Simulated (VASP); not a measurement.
# EuMg (Cmmm) in VASP: notebook, part 2 of 2

VASP 6.6.1.

### Step 3. Single point, PBEsol, collinear spin, ferromagnetic start

Input file INCAR:

```
ALGO = Normal ; EDIFF = 1E-6
ENCUT = 520 ; GGA = PS
ISIF = 2 ; ISMEAR = -1
ISPIN = 2 ; LASPH = True
LCHARG = True ; LELF = True
LMAXMIX = 6 ; LORBIT = 11
LREAL = False ; LVHAR = True
LWAVE = False ; MAGMOM = 7 0
NBANDS = 20 ; NELM = 150
PREC = Accurate ; SIGMA = 0.1
```

Input file KPOINTS:

```
k-points
0
Gamma
  9 9 9
```

Input file POSCAR:

```
EuMg
1.0
    4.0413327600      0.0134711092      0.0000000000
    0.0134711092      4.0413327600      0.0000000000
    0.0000000000      0.0000000000      4.0413327600
Eu Mg
1 1
Direct
    0.5000000000      0.5000000000      0.5000000000
    0.0000000000      0.0000000000      0.0000000000
```

Potentials or basis: VASP PAW PBE potentials, release 64 (Eu, Mg).

The run is started by

```
$ cat potpaw_PBE.64/Eu/POTCAR potpaw_PBE.64/Mg/POTCAR > POTCAR
$ mpirun -np 1 vasp_std > vasp.out
```

OUTCAR:

```text
EDIFF = 1E-6
   ENCUT = 520
   GGA = PS
   ISIF = 2
   ISMEAR = -1
   ISPIN = 2
   LASPH = True
   LORBIT = 11
   LREAL = False
   NELM = 150
   PREC = Accurate

 ion  position               nearest neighbor table
   1  0.500  0.500  0.500-   2 3.49   2 3.49   2 3.49   2 3.49   2 3.51   2 3.51   2 3.51   2 3.51

   2  0.000  0.000  0.000-   1 3.49   1 3.49   1 3.49   1 3.49   1 3.51   1 3.51   1 3.51   1 3.51

  LATTYP: Found a base centered orthorhombic cell.
 ALAT       =     5.6962565739
 B/A-ratio  =     1.0066889632
 C/A-ratio  =     0.7094716868

  Lattice vectors:

 A1 = (  -0.0134711092,  -4.0413327600,   0.0000000000)
 A2 = (   4.0413327600,   0.0134711092,   0.0000000000)
 A3 = (   0.0000000000,   0.0000000000,   4.0413327600)

Analysis of symmetry for initial positions (statically):
=====================================================================
 Subroutine PRICEL returns:
 Original cell was already a primitive cell.

 Routine SETGRP: Setting up the symmetry group for a
 base centered orthorhombic supercell.
[... 1297 lines left out ...]

 [... further k-points ...]

------------------------ aborting loop because EDIFF is reached ----------------------------------------

  FORCE on cell =-STRESS in cart. coord.  units (eV):
  Direction    XX          YY          ZZ          XY          YZ          ZX
  --------------------------------------------------------------------------------------
  -------------------------------------------------------------------------------------
  Total       -0.7535402     -0.7535402     -0.7532503     -0.0685924      0.0000000      0.0000000
  in kB      -18.2914431    -18.2914431    -18.2844082     -1.6650126      0.0000000      0.0000000
  external PRESSURE =     -18.2890981 kB  Pullay stress =       0.0000000 kB

 VOLUME and BASIS-vectors are now :
 -----------------------------------------------------------------------------
  energy-cutoff  :      520.00
  volume of cell :       66.00
      direct lattice vectors                 reciprocal lattice vectors
     4.041332760  0.013471109  0.000000000     0.247445873 -0.000824820  0.000000000
     0.013471109  4.041332760  0.000000000    -0.000824820  0.247445873  0.000000000
     0.000000000  0.000000000  4.041332760     0.000000000  0.000000000  0.247443123

 POSITION                                       TOTAL-FORCE (eV/Angst)
 -----------------------------------------------------------------------------------
      2.02740      2.02740      2.02067         0.000000      0.000000      0.000000
      0.00000      0.00000      0.00000        -0.000000      0.000000      0.000000
 -----------------------------------------------------------------------------------
    total drift:                                0.000000      0.000000      0.000000

  FREE ENERGIE OF THE ION-ELECTRON SYSTEM (eV)
  ---------------------------------------------------
  free  energy   TOTEN  =       -13.6258613833 eV

  energy  without entropy=      -13.5147057661  energy(sigma->0) =      -13.57028357

 total charge

# of ion       s       p       d       f       tot
--------------------------------------------------
    1        2.063   5.692   0.318   6.607  14.680
    2        0.239   0.104   0.006   0.000   0.349
--------------------------------------------------
tot          2.302   5.796   0.324   6.607  15.029

 magnetization (x)

# of ion       s       p       d       f       tot
--------------------------------------------------
    1       -0.002  -0.090   0.107   6.600   6.614
    2       -0.008   0.011   0.002   0.000   0.004
--------------------------------------------------
tot         -0.011  -0.080   0.109   6.600   6.618
```

OSZICAR:

```text
N       E                     dE             d eps       ncg     rms          rms(c)
DAV:   1     0.129595920721E+03    0.12960E+03   -0.72845E+03 12492   0.360E+03
[... 11 lines left out ...]
DAV:  13    -0.136261840128E+02    0.50727E-02   -0.44714E-03 14144   0.160E+00    0.490E-01
DAV:  14    -0.136258703744E+02    0.31364E-03   -0.68754E-04 19432   0.450E-01    0.187E-01
DAV:  15    -0.136258693803E+02    0.99413E-06   -0.54801E-05 19352   0.915E-02    0.723E-02
DAV:  16    -0.136258636954E+02    0.56848E-05   -0.41005E-05 18260   0.141E-01    0.591E-02
DAV:  17    -0.136258663326E+02   -0.26372E-05   -0.69746E-06 18400   0.225E-02    0.489E-02
DAV:  18    -0.136258618569E+02    0.44757E-05   -0.46692E-06 14680   0.465E-02    0.160E-02
DAV:  19    -0.136258613833E+02    0.47363E-06   -0.58363E-07  7212   0.180E-02
   1 F= -.13625861E+02 E0= -.13570284E+02  d E =-.111156E+00  mag=     7.1980
```

Run time: 11 min. Hardware: 1 thread of Intel Xeon 8259CL, shared host; peak memory 0.42 GiB.

Results:

* Free energy: -13.6259 eV
* Pressure: -1.8 GPa
* Net moment: 7.20 μB per cell
* Site moments: Eu +6.61; Mg +0.00 μB
* Valence electrons inside the program's atomic spheres: Eu 14.68; Mg 0.35

Stress tensor (GPa, compression positive):
```
-1.83 -0.17  0.00
-0.17 -1.83  0.00
 0.00  0.00 -1.83
```

Caveat: the PAW data sets were made with another functional, which shifts forces and pressure a little.
